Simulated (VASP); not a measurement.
# TiSb2 (I4/mcm) in VASP: notebook, part 2 of 2

VASP 6.6.1. Earlier steps stand in the parts before.

## (3) Single point, r2SCAN (22.33 Å³/atom)

This run uses another cell than the first one, of 22.33 Å³/atom.

POSCAR reads:

```
TiSb2
1.0
   -3.3744889835      3.3744889835      2.9415137794
    3.3744889835     -3.3744889835      2.9415137794
    3.3744889835      3.3744889835     -2.9415137794
Ti Sb
2 4
Direct
    0.2500000000      0.2500000000      0.0000000000
    0.7500000000      0.7500000000      0.0000000000
    0.6516543736      0.1516543736      0.8033087473
    0.1516543736      0.3483456264      0.5000000000
    0.3483456264      0.8483456264      0.1966912527
    0.8483456264      0.6516543736      0.5000000000
```

INCAR.step1 reads:

```
PREC = Accurate
ENCUT = 520
ISMEAR = 0
SIGMA = 0.1
LREAL = False
LASPH = True
NELM = 100
NBANDS = 31
GGA = PE
ALGO = Normal
EDIFF = 1E-4
LWAVE = True
LCHARG = False
```

INCAR.step2 reads:

```
PREC = Accurate
ENCUT = 520
EDIFF = 1E-6
ISMEAR = 0
SIGMA = 0.1
LREAL = False
LASPH = True
NELM = 100
ALGO = Normal
ISIF = 2
LWAVE = False
LCHARG = False
METAGGA = R2SCAN
LMIXTAU = True
NBANDS = 31
ISTART = 1
```

KPOINTS reads:

```
regular mesh
0
Gamma
  8 8 8
```

Potentials or basis: VASP PAW PBE potentials, release 64 (Ti_sv, Sb).

Started as:

```bash
$ cat potpaw_PBE.64/Ti_sv/POTCAR potpaw_PBE.64/Sb/POTCAR > POTCAR
$ cp INCAR.step1 INCAR
$ mpirun -np 1 vasp_std > vasp.out
$ cp INCAR.step2 INCAR
$ mpirun -np 1 vasp_std > vasp.out
```

OUTCAR:

```text
PREC = Accurate
   ENCUT = 520
   EDIFF = 1E-6
   ISMEAR = 0
   LREAL = False
   LASPH = True
   NELM = 100
   ISIF = 2
   METAGGA = R2SCAN
   ISTART = 1

 ion  position               nearest neighbor table
   1  0.250  0.250  0.000-   3 2.96   5 2.96   5 2.96   3 2.96   6 2.96   4 2.96   6 2.96   4 2.96

   2  0.750  0.750  0.000-   3 2.96   5 2.96   5 2.96   3 2.96   6 2.96   6 2.96   4 2.96   4 2.96

   3  0.652  0.152  0.803-   5 2.89   2 2.96   1 2.96   2 2.96   1 2.96   5 3.49   5 3.49   4 3.58
                             6 3.58   6 3.58   4 3.58   4 3.63   6 3.63   6 3.63   4 3.63
   4  0.152  0.348  0.500-   6 2.89   1 2.96   2 2.96   1 2.96   2 2.96   6 3.49   6 3.49   3 3.58
                             5 3.58   3 3.58   5 3.58   3 3.63   5 3.63   5 3.63   3 3.63
   5  0.348  0.848  0.197-   3 2.89   1 2.96   2 2.96   1 2.96   2 2.96   3 3.49   3 3.49   6 3.58
                             4 3.58   6 3.58   4 3.58   6 3.63   4 3.63   6 3.63   4 3.63
   6  0.848  0.652  0.500-   4 2.89   2 2.96   1 2.96   2 2.96   1 2.96   4 3.49   4 3.49   3 3.58
                             5 3.58   3 3.58   5 3.58   3 3.63   5 3.63   3 3.63   5 3.63

  LATTYP: Found a body centered tetragonal cell.
 ALAT       =     6.7489779670
 C/A-ratio  =     0.8716916232

  Lattice vectors:

 A1 = (  -3.3744889835,   3.3744889835,   2.9415137794)
 A2 = (   3.3744889835,  -3.3744889835,   2.9415137794)
 A3 = (   3.3744889835,   3.3744889835,  -2.9415137794)

Analysis of symmetry for initial positions (statically):
=====================================================================
 Subroutine PRICEL returns:
 Original cell was already a primitive cell.

 Routine SETGRP: Setting up the symmetry group for a
 body centered tetragonal supercell.

 Subroutine GETGRP returns: Found 16 space group operations
 (whereof  8 operations were pure point group operations)
 out of a pool of 16 trial point group operations.

The static configuration has the point symmetry C_4h.
 The point group associated with its full space group is D_4h.

Analysis of symmetry for dynamics (positions and initial velocities):
=====================================================================
 Subroutine PRICEL returns:
 Original cell was already a primitive cell.

 Routine SETGRP: Setting up the symmetry group for a
 body centered tetragonal supercell.

 Subroutine GETGRP returns: Found 16 space group operations
 (whereof  8 operations were pure point group operations)
 out of a pool of 16 trial point group operations.

The dynamic configuration has the point symmetry C_4h.
 The point group associated with its full space group is D_4h.

 Subroutine INISYM returns: Found 16 space group operations
 (whereof  8 operations are pure point group operations),
 and found     1 'primitive' translations

----------------------------------------------------------------------------------------

                                     Primitive cell

  volume of cell :     133.9821

  direct lattice vectors                    reciprocal lattice vectors
    -3.374488984  3.374488984  2.941513779     0.000000000  0.148170583  0.169980506
     3.374488984 -3.374488984  2.941513779     0.148170583  0.000000000  0.169980506
     3.374488984  3.374488984 -2.941513779     0.148170583  0.148170583  0.000000000

  length of vectors
     5.605966029  5.605966029  5.605966029     0.225494776  0.225494776  0.209544848

[... 50 lines left out ...]
  0.125000  0.125000  0.000000      8.000000
[... 16 lines left out ...]
  0.250000  0.125000  0.125000     16.000000
  0.375000  0.125000  0.125000      8.000000
 [... further k-points ...]
   k-points           NKPTS =     59   k-points in BZ     NKDIM =     59   number of bands    NBANDS=     31
   number of dos      NEDOS =    301   number of ions     NIONS =      6
   total plane-waves  NPLWV =  74088
   dimension x,y,z NGX =    42 NGY =   42 NGZ =   42
   dimension x,y,z NGXF=    84 NGYF=   84 NGZF=   84
   ions per type =               2   4
   NGX,Y,Z   is equivalent  to a cutoff of  12.46, 12.46, 12.46 a.u.
   NGXF,Y,Z  is equivalent  to a cutoff of  24.91, 24.91, 24.91 a.u.
 SYSTEM =  unknown system
   PREC   = accura    normal or accurate (medium, high low for compatibility)
   ISTART =      1    job   : 0-new  1-cont  2-samecut
   ICHARG =      0    charge: 1-file 2-atom 10-const
   ISPIN  =      1    spin polarized calculation?
   LNONCOLLINEAR =      F non collinear calculations
   LSORBIT =      F    spin-orbit coupling
   LASPH  =      T    aspherical Exc in radial PAW
   ENCUT  =  520.0 eV  38.22 Ry    6.18 a.u.  10.42 10.42 10.42*2*pi/ulx,y,z
   NELM   =    100;   NELMIN=  2; NELMDL=  0     # of ELM steps
   EDIFF  = 0.1E-05   stopping-criterion for ELM
   LREAL  =      F    real-space projection
   EDIFFG = 0.1E-04   stopping-criterion for IOM
   NSW    =      0    number of steps for IOM
   IBRION =     -1    ionic relax: 0-MD 1-quasi-New 2-CG
   NFREE  =      0    steps in history (QN), initial steepest desc. (CG)
   ISIF   =      2    stress and relaxation
   ISYM   =      2    0-nonsym 1-usesym 2-fastsym
   POTIM  = 0.5000    time-step for ionic-motion
   TEBEG  =    0.0;   TEEND  =   0.0 temperature during run
   PSTRESS=    0.0 pullay stress
   NELECT =      44.0000    total number of electrons
   NUPDOWN=      -1.0000    fix difference up-down
   EMIN   =  10.00;   EMAX   =-10.00  energy-range for DOS
   EFERMI =   0.00;   METHOD = LEGACY
   ISMEAR =     0;   SIGMA  =   0.10  broadening in eV -4-tet -1-fermi 0-gaus
   EFERMI_NEDOS =   21; number of points for ismear=-14 and -15
   IALGO  =     38    algorithm
   IMIX   =      4    mixing-type and parameters
     AMIX     =   0.40;   BMIX     =  1.00
     AMIX_MAG =   1.60;   BMIX_MAG =  1.00
  volume/ion in A,a.u.               =      22.33       150.69
  Fermi-wavevector in a.u.,A,eV,Ry     =   1.129475  2.134399 17.357150  1.275715
  Thomas-Fermi vector in A             =   2.266169
   LORBIT       =      0    0 simple, 1 ext, 2 COOP (PROOUT), +10 PAW based schemes
   METAGGA = R2SCAN    functional components
   LHFCALC =     F    Hartree Fock is set to
   AEXX    =    0.0000 exact exchange contribution
   IVDW    =     0    specifies the selected vdW correction
   LEPSILON=     F    determine dielectric tensor
   LRPA    =     F    only Hartree local field effects (RPA)
 non-spin polarized calculation
 Gauss-broadening in eV      SIGMA  =   0.10
  energy-cutoff  :      520.00
  volume of cell :      133.98
 maximum number of plane-waves:      3639
 NGX is ok and might be reduce to    42
   NGX = 21   NGY = 21   NGZ = 21

 number of electron      43.9999998 magnetization

 Free energy of the ion-electron system (eV)
  ---------------------------------------------------
  ext. energy  EPLUGINS =         0.00000000
  ---------------------------------------------------
  free energy    TOTEN  =      -131.19640682 eV

  energy without entropy =     -131.19006954  energy(sigma->0) =     -131.19323818

 E-fermi :   9.2101     XC(G=0): -11.4267

 val. band max:        9.1227510088   @ k =  -0.2500  -0.3750   0.2500
 cond. band min:       9.2169197348   @ k =   0.3750   0.2500   0.1250
 fundamental gap:      0.0941687260
 Fermi energy:         9.2100548975

 k-point     1 :       0.0000    0.0000    0.0000
  band No.  band energies     occupation
      1     -50.3361      2.00000
      2     -50.2979      2.00000
      3     -25.6554      2.00000
      4     -25.6079      2.00000
      5     -25.6079      2.00000
      6     -25.5699      2.00000
[... 805 lines left out ...]
     30      11.4905      0.00000
     31      12.1189      0.00000

 [... further k-points ...]

------------------------ aborting loop because EDIFF is reached ----------------------------------------

  FORCE on cell =-STRESS in cart. coord.  units (eV):
  Direction    XX          YY          ZZ          XY          YZ          ZX
  --------------------------------------------------------------------------------------
  -------------------------------------------------------------------------------------
  Total       -1.9719805     -1.9719805     -2.0790866      0.0000000     -0.0000000     -0.0000000
  in kB      -23.5812213    -23.5812213    -24.8620115      0.0000000     -0.0000000     -0.0000000
  external PRESSURE =     -24.0081514 kB  Pullay stress =       0.0000000 kB

 VOLUME and BASIS-vectors are now :
 -----------------------------------------------------------------------------
  energy-cutoff  :      520.00
  volume of cell :      133.98
      direct lattice vectors                 reciprocal lattice vectors
    -3.374488984  3.374488984  2.941513779     0.000000000  0.148170583  0.169980506
     3.374488984 -3.374488984  2.941513779     0.148170583  0.000000000  0.169980506
     3.374488984  3.374488984 -2.941513779     0.148170583  0.148170583  0.000000000

 POSITION                                       TOTAL-FORCE (eV/Angst)
 -----------------------------------------------------------------------------------
      0.00000      0.00000      1.47076         0.000000      0.000000     -0.000000
      0.00000      0.00000      4.41227         0.000000      0.000000     -0.000000
      1.02351      4.39800     -0.00000        -0.000705     -0.000705      0.000000
      2.35098      1.02351      0.00000         0.000705     -0.000705     -0.000000
      2.35098     -1.02351      2.94151         0.000705      0.000705     -0.000000
      1.02351      2.35098      2.94151        -0.000705      0.000705     -0.000000
 -----------------------------------------------------------------------------------
    total drift:                               -0.000000      0.000000      0.000000

  FREE ENERGIE OF THE ION-ELECTRON SYSTEM (eV)
  ---------------------------------------------------
  free  energy   TOTEN  =      -131.1964068231 eV

  energy  without entropy=     -131.1900695378  energy(sigma->0) =     -131.19323818
```

Run time: 27 min. Hardware: 1 thread of Oxide Virtual Turin-like, shared host; peak memory 0.39 GiB.

What came out:

```yaml
Free_energy: -131.1964 eV
Pressure: -2.4 GPa
Band_gap_on_the_k_mesh: zero (bands 22 and 23 overlap by 0.54 eV)
```

Caveat: the PAW data sets were made with another functional, which shifts forces and pressure a little; spin-orbit coupling is left out, which moves the levels of the heavy elements.

## (4) Single point, r2SCAN (22.98 Å³/atom)

This run uses another cell than the first one, of 22.98 Å³/atom.

POSCAR reads:

```
TiSb2
1.0
   -3.4016029478      3.4016029478      2.9791222058
    3.4016029478     -3.4016029478      2.9791222058
    3.4016029478      3.4016029478     -2.9791222058
Ti Sb
2 4
Direct
    0.2500000000      0.2500000000      0.0000000000
    0.7500000000      0.7500000000      0.0000000000
    0.6514235463      0.1514235463      0.8028470925
    0.1514235463      0.3485764537      0.5000000000
    0.3485764537      0.8485764537      0.1971529075
    0.8485764537      0.6514235463      0.5000000000
```

INCAR.step1 reads:

```
SYSTEM = TiSb2
ALGO = Normal ; EDIFF = 1E-4
ENCUT = 520 ; GGA = PE
ISMEAR = 0 ; LASPH = .TRUE.
LCHARG = .FALSE. ; LREAL = .FALSE.
LWAVE = .TRUE. ; NBANDS = 31
NELM = 60 ; PREC = Accurate
SIGMA = 0.1
```

INCAR.step2 reads:

```
SYSTEM = TiSb2
ALGO = Normal ; EDIFF = 1E-7
ENCUT = 520 ; ISIF = 2
ISMEAR = 0 ; ISTART = 1
LASPH = .TRUE. ; LCHARG = .TRUE.
LELF = .TRUE. ; LMIXTAU = .TRUE.
LREAL = .FALSE. ; LVHAR = .TRUE.
LWAVE = .FALSE. ; METAGGA = R2SCAN
NBANDS = 31 ; NELM = 60
PREC = Accurate ; SIGMA = 0.1
```

KPOINTS reads:

```
k-points
0
G
  8 8 8
  0 0 0
```

Started as:

```bash
$ cat potpaw_PBE.64/Ti_sv/POTCAR potpaw_PBE.64/Sb/POTCAR > POTCAR
$ cp INCAR.step1 INCAR
$ mpirun -np 1 vasp_std > vasp.out
$ cp INCAR.step2 INCAR
$ mpirun -np 1 vasp_std > vasp.out
```

It took 34 min on 1 thread of Oxide Virtual Turin-like, shared host; peak memory 0.4 GiB.

The run converged. Its results:

```
Free energy            : -131.1106 eV
Pressure               : -4.6 GPa
Band gap on the k mesh : zero (bands 22 and 23 overlap by 0.52 eV)
```

Stress tensor (GPa, compression positive):
```
-4.57  0.00  0.00
 0.00 -4.57  0.00
 0.00  0.00 -4.69
```

Levels at points of the mesh, in eV from the Fermi level:
```csv
k point,band 19,band 20,band 21,band 22,band 23,band 24,band 25,band 26
"(0.00, 0.00, 0.00)",-2.97,-2.70,-1.58,-0.90,0.44,0.87,1.47,1.47
"(0.50, 0.00, 0.00)",-1.24,-1.24,-0.65,-0.65,0.54,0.54,0.92,0.92
"(0.50, 0.50, 0.00)",-2.44,-2.01,-0.70,-0.61,0.34,0.76,0.97,1.80
"(0.50, 0.50, 0.50)",-1.00,-0.53,-0.37,0.53,0.53,0.64,0.79,1.99
```

Caveat: the cell stands under tension; the PAW data sets were made with another functional, which shifts forces and pressure a little; spin-orbit coupling is left out, which moves the levels of the heavy elements.

## (5) Summary

| cell | gap on the mesh (eV) | pressure (GPa) |
| --- | --- | --- |
| a = 5.727 Å, angles 106.2, 106.2, 116.1°, 6 atoms | none | -7.0 |
| a = 5.606 Å, angles 106.0, 106.0, 116.7°, 6 atoms | none | -2.4 |
| a = 5.658 Å, angles 106.1, 106.1, 116.5°, 6 atoms | none | -4.6 |

Alike in all rows: task single point; level r2SCAN; potentials or basis VASP PAW PBE potentials, release 64 (Ti_sv, Sb); no spin polarisation; k mesh 8 × 8 × 8; cutoff (eV) 520; smearing gaussian 0.1 eV.

Caveats: the PAW data sets were made with another functional, which shifts forces and pressure a little; spin-orbit coupling is left out, which moves the levels of the heavy elements; the cell stands under tension (at least some runs).

Total energies depend on the potentials used, so only differences within one code and one set of settings carry meaning.
